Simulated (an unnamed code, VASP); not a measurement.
# SnH5CN2Cl3 in two plane-wave programs

Wanted: the spread between two codes on one cell, functional and k mesh. The cell is taken from a series of runs on this material, whose earlier steps may have relaxed, scaled, displaced or heated it; both programs get it as it stands.

Main program and level: unnamed code; plane waves, with VASP 6.6.1 beside it; PBE.

## Step 1: The starting structure

It takes space group Amm2 (No. 38, orthorhombic). Conventional cell: a = 6.040 Å, b = 7.718 Å, c = 8.308 Å, α = 90.00°, β = 90.00°, γ = 90.00°. Sn has 6 Cl at 2.74 to 3.03 Å nearest. Nearest to H lie 1 N at 1.02 Å. H has 1 N at 1.01 Å nearest. H has 1 C at 1.09 Å nearest. Nearest to C lie 1 H at 1.09 Å and 2 N at 1.31 Å. N has 2 H at 1.01 to 1.02 Å and 1 C at 1.31 Å nearest. Farther neighbours and most contacts between anions are not listed.

## Step 2: unnamed code: single point, PBE

The unnamed code runs on its PAW soft_1 files.

With cell and atoms fixed, the geometry can't cause a difference; cores, projectors, grids and the points listed under the comparison can.

File input.yaml:

```yaml
crystal:
  lattice:
    - [6.040487, 0.0, 0.0]
    - [0.0, 3.859191, 4.153885]
    - [0.0, -3.859191, 4.153885]
  atoms:
    - { symbol: Sn, position: [0.5, 0.372251, 0.372251] }
    - { symbol: H, position: [0.205496, 0.725508, 0.725508] }
    - { symbol: H, position: [0.794504, 0.725508, 0.725508] }
    - { symbol: H, position: [0.329683, 0.916176, 0.916176] }
    - { symbol: H, position: [0.670317, 0.916176, 0.916176] }
    - { symbol: H, position: [0.0, 0.053322, 0.053322] }
    - { symbol: C, position: [0.0, 0.921717, 0.921717] }
    - { symbol: "N", position: [0.191086, 0.847581, 0.847581] }
    - { symbol: "N", position: [0.808914, 0.847581, 0.847581] }
    - { symbol: Cl, position: [0.5, 0.855812, 0.351215] }
    - { symbol: Cl, position: [0.5, 0.351215, 0.855812] }
    - { symbol: Cl, position: [0.0, 0.393951, 0.393951] }
kpoints:
  mp_grid: { grid: [6, 6, 6] }
hamiltonian:
  xc: pbe
  pseudopotentials: { kind: paw, paw: { folder: soft_1 } }
scf:
  occupations: { method: fixed }
  n_extra_bands: 72
output:
  optics: { e_range: [0, 15], de: 0.05, sigma: 0.15, scissors: 1.068 }
```

Launch:

```bash
$ dft run input.yaml --threads 2 --pin off --max-ram 92160MiB --backend cuda --events-out ev --progress --plain --runs-dir out --devices 1 --max-vram 13GiB
```

Numbers of over 12 decimals in the logs are rounded to 6 here.

Log:

```text
scf.n_extra_bands = 72 over 27 filled bands (N_el = 54.0): the run solves 99 bands
GPUs: using 1 of 1 available (devices: 1).
Engine: dft, x86_64-unknown-linux-gnu
Pseudopotentials: kind: paw
Pseudopotential: Sn, paw, valence charge 14, recommended cutoff 420 eV (normal), soft_1/Sn.paw
Pseudopotential: H, paw, valence charge 1, recommended cutoff 420 eV (normal), soft_1/H.paw
Pseudopotential: C, paw, valence charge 4, recommended cutoff 420 eV (normal), soft_1/C.paw
Pseudopotential: N, paw, valence charge 5, recommended cutoff 420 eV (normal), soft_1/N.paw
Pseudopotential: Cl, paw, valence charge 7, recommended cutoff 420 eV (normal), soft_1/Cl.paw
Functional definition: PBE
  parameter kappa = 0.804
  parameter beta = 0.066725
  exchange = pbe_x(kappa = kappa, mu = beta*pi^2/3)
  correlation = pbe_c(beta = beta)
device memory: the entry about to start is reckoned to put 4.6 GiB on a device that reports 50.4 GiB free (of which the cap on the GPU budget leaves the run 13.0 GiB)
GPU FFT provider: cuFFT
GPU libraries: cuBLAS 13.8.2, cuFFT 12.4.0, cuSOLVER 12.3.4
Crystal: 12 atoms, lattice volume = 193.666 Å³
Basis set: ecut = 420 eV, 3785 PW (Γ)
Bands: 99, of which v1, the nominal top of the filled ones, is band 27 counted from 1 (26 counted from 0)
Symmetry: 4 space group operations
Space group: Amm2 (ITA 38), of the structure as read, at distance tolerance 5.8e-5 Å
k-points: 52 of 216 (time reversal used)
Non-local potential: Sn, projectors of the file, l = 0: 2, l = 1: 2, l = 2: 2, l = 3: 1
Non-local potential: H, projectors of the file, l = 0: 2, l = 1: 1
Non-local potential: C, projectors of the file, l = 0: 2, l = 1: 2, l = 2: 1
Non-local potential: N, projectors of the file, l = 0: 2, l = 1: 2, l = 2: 1
Non-local potential: Cl, projectors of the file, l = 0: 2, l = 1: 2, l = 2: 1
PAW form: soft (Blöchl's): semilocal exchange-correlation on the pseudo side does not see the compensation charge
PAW one-centre angular grid: Sn, 590 points (default); XC on 64 Gauss nodes
PAW one-centre angular grid: H, 110 points (default); XC on 64 Gauss nodes
PAW one-centre angular grid: C, 110 points (default); XC on 64 Gauss nodes
PAW one-centre angular grid: N, 110 points (default); XC on 64 Gauss nodes
PAW one-centre angular grid: Cl, 110 points (default); XC on 64 Gauss nodes
Initial density: superposition of atomic densities (chi_scale 0.1, normalization cell), built separately for each of the 2 bonded fragments (scf.initial_density.interfragment_charge_transfer: auto; true builds it for the cell as a whole; a typed value also counts as a typed key of the start: scf.initial_density.chi_scale says what that changes, if anything)
Initial wavefunctions: pseudopotential atomic-orbital guess
GPU buffer pool allocated for 72000 grid points (all kernels)
GPU transforms: local potential and band sums: pruned to the plane-wave sphere, on 45×40×40
Functional: x = pbe(κ = 0.804, μ = 0.219515), c = pbe(β = 0.066725)
SCF iter   1: F=—  HF=-10370.212964 eV  |F-HF|=—  |Δ(HF+E_count)|=         —  Δρ=7.29e-2  dr2=8.83e0  ethr=3.10e-3  ⟨swp⟩=4.8  Hψ=18245  notcnv=0  defer=3611
preconditioner: auto → Resta (q_TF=auto, 2.205 Å⁻¹)  ε∞=1.5  [insulator: Δε(μ)=1.127 eV  Ē_g=22.770 eV  n_scr=28 (ndim 8)  ℏωp=16.9 eV  f_vac=0.051  ε∞_Penn≈1.5]
SCF iter   2: F=—  HF=-10367.652514 eV  |F-HF|=—  |Δ(HF+E_count)|=    2.56e0  Δρ=3.14e-2  dr2=1.07e0  ethr=3.10e-3  ⟨swp⟩=2.0  Hψ=7503  notcnv=0  defer=3542
SCF iter   3: F=—  HF=-10367.467481 eV  |F-HF|=—  |Δ(HF+E_count)|=   1.85e-1  Δρ=1.26e-2  dr2=2.05e-1  ethr=1.99e-3  ⟨swp⟩=1.7  Hψ=5991  notcnv=0  defer=3576
SCF iter   4: F=—  HF=-10367.446713 eV  |F-HF|=—  |Δ(HF+E_count)|=   2.08e-2  Δρ=3.21e-3  dr2=1.67e-2  ethr=3.79e-4  ⟨swp⟩=2.0  Hψ=2917  notcnv=0  defer=3638
SCF iter   5: F=—  HF=-10367.446506 eV  |F-HF|=—  |Δ(HF+E_count)|=   2.07e-4  Δρ=6.47e-4  dr2=7.22e-4  ethr=3.09e-5  ⟨swp⟩=2.0  Hψ=2916  notcnv=0  defer=3639
SCF iter   6: F=—  HF=-10367.447142 eV  |F-HF|=—  |Δ(HF+E_count)|=   6.36e-4  Δρ=2.07e-4  dr2=7.10e-5  ethr=1.34e-6  ⟨swp⟩=2.0  Hψ=2763  notcnv=0  defer=3640
SCF iter   7: F=—  HF=-10367.447217 eV  |F-HF|=—  |Δ(HF+E_count)|=   7.54e-5  Δρ=4.21e-5  dr2=2.86e-6  ethr=1.32e-7  ⟨swp⟩=2.7  Hψ=6522  notcnv=0  defer=3522
SCF iter   8: F=—  HF=-10367.447238 eV  |F-HF|=—  |Δ(HF+E_count)|=   2.08e-5  Δρ=1.07e-5  dr2=1.71e-7  ethr=5.30e-9  ⟨swp⟩=2.0  Hψ=3036  notcnv=0  defer=3480
SCF iter   9: F=—  HF=-10367.447238 eV  |F-HF|=—  |Δ(HF+E_count)|=   2.89e-7  Δρ=2.48e-6  dr2=1.11e-8  ethr=3.16e-10  ⟨swp⟩=2.4  Hψ=3007  notcnv=0  defer=3480
SCF iter  10: F=—  HF=-10367.447238 eV  |F-HF|=—  |Δ(HF+E_count)|=   3.10e-8  Δρ=9.96e-7  dr2=2.78e-9  ethr=2.06e-11  ⟨swp⟩=2.0  Hψ=2743  notcnv=0  defer=3480
SCF iter  11: F=—  HF=-10367.447238 eV  |F-HF|=—  |Δ(HF+E_count)|=  3.86e-10  Δρ=2.70e-7  dr2=1.36e-10  ethr=5.14e-12  ⟨swp⟩=2.0  Hψ=2605  notcnv=0  defer=3480
SCF iter  12: F=—  HF=-10367.447238 eV  |F-HF|=—  |Δ(HF+E_count)|=  3.40e-10  Δρ=7.78e-8  dr2=1.17e-11  ethr=1.00e-12  ⟨swp⟩=2.0  Hψ=2400  notcnv=0  defer=3480
SCF iter  13: F=-10367.447238 eV  HF=-10367.447238 eV  |F-HF|=1.82e-12  |Δ(HF+E_count)|=  1.09e-11  Δρ=3.21e-8  dr2=1.96e-12  ethr=1.00e-12  ⟨swp⟩=17.7  Hψ=51720  notcnv=0
SCF 1 converged in 13 iterations: F = -10367.447238 eV  dr2 = 1.96e-12
  greatest PAW one-centre occupation: 0.993 electrons in one spin orbital (limit 2), on the Sn atom at site 0 (counted from 0), in its partial waves of l = 2
device memory: the entry about to start is reckoned to put 0.1 GiB on a device that reports 38.1 GiB free (of which the cap on the GPU budget leaves the run 13.0 GiB)
Optics k sum: 0 of 52 k-points
Optics k sum: 3 of 52 k-points
[...]
Optics k sum: 52 of 52 k-points
device memory: the entry about to start is reckoned to put 0.1 GiB on a device that reports 51.4 GiB free (of which the cap on the GPU budget leaves the run 13.0 GiB)
SCF converged after 13 iterations
Free energy (F): -10367.447238 eV
Harris-Foulkes:  -10367.447238 eV  (|F-HF|=1.82e-12)
Internal energy: -10367.447238 eV  (E = F + TS)
E sigma→0 (E₀):  -10367.447238 eV
Fermi energy:    2.715163 eV
--- Per-component energies (eV) ---
  E_band       = -413.133076
  E_kinetic    = 1036.939317
  E_local      = -3359.923267  (includes V_loc(G=0)·N_el)
  E_nonlocal   = 335.887861
  E_hartree    = 1323.135819
  E_xc         = -654.449090
  E_vxc        = -689.328564  (∫ρ·V_xc dr)
  E_paw        = -6705.670100  (= ΣΔE_a)
  E_vpaw       = -382.977393  (= ΣTr[D̂ρ^β])
  E_aug_tail   = -0.002677  (compensation charges beyond the density's cutoff)
  E_ewald      = -2343.365099
  E_smearing   = -0.000000  (= −TS)
  E_closure    = 0.000000  (closes the sum)
  Σ components = -10367.447238   (vs F -10367.447238, Δ=0.00e0)
--- Band table (eV; the first three rows and the last of 52) ---
  k-point 0: bands = [... 23 lower, 0.0419, 0.2985, 0.5534, 0.7648, 5.4616, 6.4462, 7.1071, 7.7620, ... 68 higher]
  k-point 1: bands = [... 23 lower, 0.1060, 0.3047, 0.5735, 0.7481, 5.4700, 6.5736, 6.9753, 7.1719, ... 68 higher]
  k-point 2: bands = [... 23 lower, 0.2854, 0.3980, 0.6479, 0.7591, 5.4808, 5.7981, 6.7715, 7.0177, ... 68 higher]
  k-point 51: bands = [... 23 lower, 0.2572, 0.6772, 0.8540, 2.7152, 4.0262, 4.3491, 4.4207, 5.6827, ... 68 higher]
```

Run time: 2.2 min. Hardware: 1 × NVIDIA H100 80GB HBM3 (shared by up to 6 runs) with 2 threads of AMD EPYC 7R13 (Zen 3), shared host; peak memory 2.6 GiB.

## Step 3: VASP: single point, PBE

The same cell, functional and mesh now go to VASP, with its own data sets.

Lines of VASP's logs that name or quote its potential files are left out.

File INCAR:

```
SYSTEM = SnH5CN2Cl3
PREC = Accurate
ENCUT = 520
EDIFF = 1E-06
NELM = 120
ISMEAR = 0
SIGMA = 0.01
LREAL = .FALSE.
ALGO = Normal
GGA = PE
NBANDS = 39
LORBIT = 11
LWAVE = .FALSE.
LCHARG = .FALSE.
ISIF = 2
LASPH = .TRUE.
GGA_COMPAT = .FALSE.
EFERMI = MIDGAP
KPAR = 2
```

File POSCAR:

```
SnH5CN2Cl3
1.0
    6.0404870000      0.0000000000      0.0000000000
    0.0000000000      3.8591910000      4.1538850000
    0.0000000000     -3.8591910000      4.1538850000
Sn H C N Cl
1 5 1 2 3
Direct
    0.5000000000      0.3722510000      0.3722510000
    0.2054960000      0.7255080000      0.7255080000
    0.7945040000      0.7255080000      0.7255080000
    0.3296830000      0.9161760000      0.9161760000
    0.6703170000      0.9161760000      0.9161760000
    0.0000000000      0.0533220000      0.0533220000
    0.0000000000      0.9217170000      0.9217170000
    0.1910860000      0.8475810000      0.8475810000
    0.8089140000      0.8475810000      0.8475810000
    0.5000000000      0.8558120000      0.3512150000
    0.5000000000      0.3512150000      0.8558120000
    0.0000000000      0.3939510000      0.3939510000
```

File KPOINTS:

```
Automatic mesh
0
Gamma
6 6 6
0 0 0
```

Potentials, in the order of the species: Sn_d, H, C, N and Cl (PBE family, release 64).

Launch:

```bash
$ mpirun -np 2 vasp_std
```

Log:

```text
[banner, memory and clock lines left out]
running    2 mpi-ranks, on    1 nodes
 distrk:  each k-point on    1 cores,    2 groups
 distr:  one band on    1 cores,    1 groups

 POSCAR found type information on POSCAR SnH C N Cl
 POSCAR found :  5 types and      12 ions
 LDA part: xc-table for (Slater+PW92), standard interpolation
 POSCAR, INCAR and KPOINTS ok, starting setup
 FFT: planning ... GRIDC
 FFT: planning ... GRID_SOFT
 FFT: planning ... GRID
 WAVECAR not read
 entering main loop
       N       E                     dE             d eps       ncg     rms          rms(c)
DAV:   1     0.471350572469E+03    0.47135E+03   -0.23749E+04  4098   0.137E+03
DAV:   2     0.100993156458E+02   -0.46125E+03   -0.43612E+03  4631   0.355E+02
DAV:   3    -0.595587505832E+02   -0.69658E+02   -0.68743E+02  4881   0.139E+02
DAV:   4    -0.624513057654E+02   -0.28926E+01   -0.28743E+01  5020   0.331E+01
DAV:   5    -0.625409826184E+02   -0.89677E-01   -0.89628E-01  5377   0.570E+00    0.128E+01
DAV:   6    -0.588860278254E+02    0.36550E+01   -0.74943E+00  4855   0.124E+01    0.668E+00
DAV:   7    -0.586112560296E+02    0.27477E+00   -0.11606E+00  4862   0.493E+00    0.383E+00
DAV:   8    -0.585940672886E+02    0.17189E-01   -0.14759E-01  5079   0.202E+00    0.736E-01
DAV:   9    -0.585961133223E+02   -0.20460E-02   -0.10749E-02  4847   0.574E-01    0.212E-01
DAV:  10    -0.585972713258E+02   -0.11580E-02   -0.25899E-03  4986   0.241E-01    0.873E-02
DAV:  11    -0.585975323382E+02   -0.26101E-03   -0.39526E-04  4768   0.104E-01    0.326E-02
DAV:  12    -0.585975755502E+02   -0.43212E-04   -0.86741E-05  4771   0.486E-02    0.984E-03
DAV:  13    -0.585975780862E+02   -0.25360E-05   -0.12744E-05  5130   0.174E-02    0.598E-03
DAV:  14    -0.585975782172E+02   -0.13101E-06   -0.19117E-06  4237   0.740E-03
   1 F= -.58597578E+02 E0= -.58597578E+02  d E =0.000000E+00
```

Parts of OUTCAR (step 3):

```text
ion  position               nearest neighbor table
   1  0.500  0.372  0.372-  10 2.74  11 2.74  11 2.94  10 2.94  12 3.03  12 3.03
   2  0.205  0.726  0.726-   8 1.02
   3  0.795  0.726  0.726-   9 1.02
   4  0.330  0.916  0.916-   8 1.01
   5  0.670  0.916  0.916-   9 1.01
   6  0.000  0.053  0.053-   7 1.09
   7  0.000  0.922  0.922-   6 1.09   8 1.31   9 1.31
   8  0.191  0.848  0.848-   4 1.01   2 1.02   7 1.31
   9  0.809  0.848  0.848-   5 1.01   3 1.02   7 1.31
  10  0.500  0.856  0.351-   1 2.74   1 2.94
  11  0.500  0.351  0.856-   1 2.74   1 2.94
  12  0.000  0.394  0.394-   1 3.03   1 3.03

  LATTYP: Found a base centered orthorhombic cell.
 ALAT       =     7.7183820000
 B/A-ratio  =     1.0763616001
 C/A-ratio  =     0.7826105264

 Subroutine GETGRP returns: Found  4 space group operations
 (whereof  4 operations were pure point group operations)

The static configuration has the point symmetry C_2v.

 Found     52 irreducible k-points:

   k-points           NKPTS =     52   k-points in BZ     NKDIM =     52   number of bands    NBANDS=     39

   dimension x,y,z NGX =    48 NGY =   42 NGZ =   42
   dimension x,y,z NGXF=    96 NGYF=   84 NGZF=   84

   ENCUT  =  520.0 eV  38.22 Ry    6.18 a.u.  11.23 10.54 10.54*2*pi/ulx,y,z

   NELECT =      54.0000    total number of electrons

 k-points in reciprocal lattice and weights: Automatic mesh
   0.00000000  0.00000000  0.00000000       0.005
   0.16666667  0.00000000  0.00000000       0.009
   0.33333333  0.00000000  0.00000000       0.009
   0.50000000  0.00000000  0.00000000       0.005
   0.00000000  0.16666667  0.00000000       0.019
   0.16666667  0.16666667  0.00000000       0.037
   0.33333333  0.16666667  0.00000000       0.037
   0.50000000  0.16666667  0.00000000       0.019
   0.00000000  0.33333333  0.00000000       0.019
[...]
0.33333333  0.50000000  0.50000000       0.009
   0.50000000  0.50000000  0.50000000       0.005

 average (electrostatic) potential at core
       1-105.8302       2 -38.7694       3 -38.7694       4 -38.8719       5 -38.8719
       6 -37.4438       7 -55.7970       8 -69.1524       9 -69.1524      10 -93.8862
      11 -93.8862      12 -93.2232

 E-fermi :   2.1225

 k-point     1 :       0.0000    0.0000    0.0000
  band No.  band energies     occupation
    ...
     23      -1.2172      2.00000
     24      -1.2114      2.00000
     25      -0.9548      2.00000
     26      -0.7009      2.00000
     27      -0.4912      2.00000
     28       4.2105      0.00000
     29       5.2071      0.00000
     30       5.8559      0.00000
     31       6.5172      0.00000
     32       6.6048      0.00000
    ...

 k-point     2 :       0.1667    0.0000    0.0000
  band No.  band energies     occupation
    ...
     23      -1.2375      2.00000
     24      -0.9351      2.00000
     25      -0.8971      2.00000
     26      -0.6902      2.00000
     27      -0.5001      2.00000
     28       4.2217      0.00000
     29       5.1753      0.00000
     30       5.4683      0.00000
     31       6.4601      0.00000
     32       6.5161      0.00000
    ...

 k-point     3 :       0.3333    0.0000    0.0000
  band No.  band energies     occupation
    ...
     23      -1.2718      2.00000
     24      -0.8051      2.00000
     25      -0.6760      2.00000
     26      -0.5190      2.00000
     27      -0.4870      2.00000
     28       4.2206      0.00000
     29       4.2432      0.00000
     30       5.7244      0.00000
     31       6.3767      0.00000
     32       6.4300      0.00000
    ...

  Total        0.1378031      0.2015852      0.3833351      0.0000000      0.0000000      0.0000000
  in kB        1.1400317      1.6676946      3.1712942      0.0000000      0.0000000      0.0000000
  external PRESSURE =       1.9930068 kB  Pullay stress =       0.0000000 kB

  energy-cutoff  :      520.00
  volume of cell :      193.67
      direct lattice vectors                 reciprocal lattice vectors
     6.040487000  0.000000000  0.000000000     0.165549566  0.000000000  0.000000000
     0.000000000  3.859191000  4.153885000     0.000000000  0.129560833  0.120369245
     0.000000000 -3.859191000  4.153885000     0.000000000 -0.129560833  0.120369245

 POSITION                                       TOTAL-FORCE (eV/Angst)
 -----------------------------------------------------------------------------------
      3.02024      0.00000      3.09258         0.000000      0.000000      0.042406
      1.24130      0.00000      6.02735         0.016162      0.000000     -0.002711
      4.79919      0.00000      6.02735        -0.016162      0.000000     -0.002711
      1.99145      0.00000      7.61138        -0.001134      0.000000      0.007705
      4.04904      0.00000      7.61138         0.001134      0.000000      0.007705
      0.00000      0.00000      0.44299         0.000000      0.000000      0.014950
      0.00000      0.00000      7.65741         0.000000      0.000000     -0.023816
      1.15425      0.00000      7.04151        -0.015611      0.000000      0.014444
      4.88623      0.00000      7.04151         0.015611      0.000000      0.014444
      3.02024      1.94734      5.01385         0.000000     -0.015875     -0.048880
      3.02024     -1.94734      5.01385         0.000000      0.015875     -0.048880
      0.00000      0.00000      3.27285         0.000000      0.000000      0.025343
 -----------------------------------------------------------------------------------
    total drift:                                0.000000      0.000003     -0.001587

  FREE ENERGIE OF THE ION-ELECTRON SYSTEM (eV)
  ---------------------------------------------------
  free  energy   TOTEN  =       -58.5975782172 eV

  energy  without entropy=      -58.5975782172  energy(sigma->0) =      -58.59757822

 total charge
# of ion       s       p       d       tot
------------------------------------------
    1        1.451   0.475   9.988  11.914
    2        0.617   0.087   0.000   0.704
    3        0.617   0.087   0.000   0.704
    4        0.627   0.090   0.000   0.717
    5        0.627   0.090   0.000   0.717
    6        0.630   0.049   0.000   0.679
    7        0.875   1.767   0.000   2.643
    8        1.221   2.830   0.000   4.052
    9        1.221   2.830   0.000   4.052
   10        1.602   3.519   0.000   5.121
   11        1.602   3.519   0.000   5.121
   12        1.598   3.494   0.000   5.092
--------------------------------------------------
tot         12.691  18.836   9.988  41.515

[... 3 further parts left out ...]
```

The run ends at a pressure of 0.20 GPa, with forces up to 0.051 eV/Å.

## Step 4: Side by side

Known differences besides the potentials themselves: fixed occupations in the unnamed code, narrow Gaussian smearing in VASP; the cutoff is 420 eV in the unnamed code and 520 eV in VASP. Total energies have different zeros and are not compared.

The two programs side by side:

| quantity | unnamed code | VASP | difference |
| --- | --- | --- | --- |
| gap on the k mesh (eV) | 1.311 | 1.309 | +0.002 |

A gap on the mesh is an upper bound, since the band edges may lie between its points.

## Step 5: Summary of results

| Item | Value |
| --- | --- |
| difference in gap on the k mesh (single point, PBE) | 0.0020 eV |

In words: The difference in gap on the k mesh is 0.0020 eV (single point, PBE), within the 0.08 eV picked in this series as the mark of a large difference. Such differences can come from data sets, numerical settings and the points named under the comparisons, not from the functional's error against experiment.

[Lines on the potential files, build, host, timing and source positions are cut from VASP's logs without a mark.]

[Logs are printed without paths, hosts, clocks, repeated set-up lines and the standing remarks that a program may print on its own settings, such as how far it seeks lower states.]

[Hosts, paths, dates, database ids (printed as entryN), source tags and the programs' standing remarks are cut or masked in the printed files.]

[VASP runs that did not converge can be left out without a line of their own.]
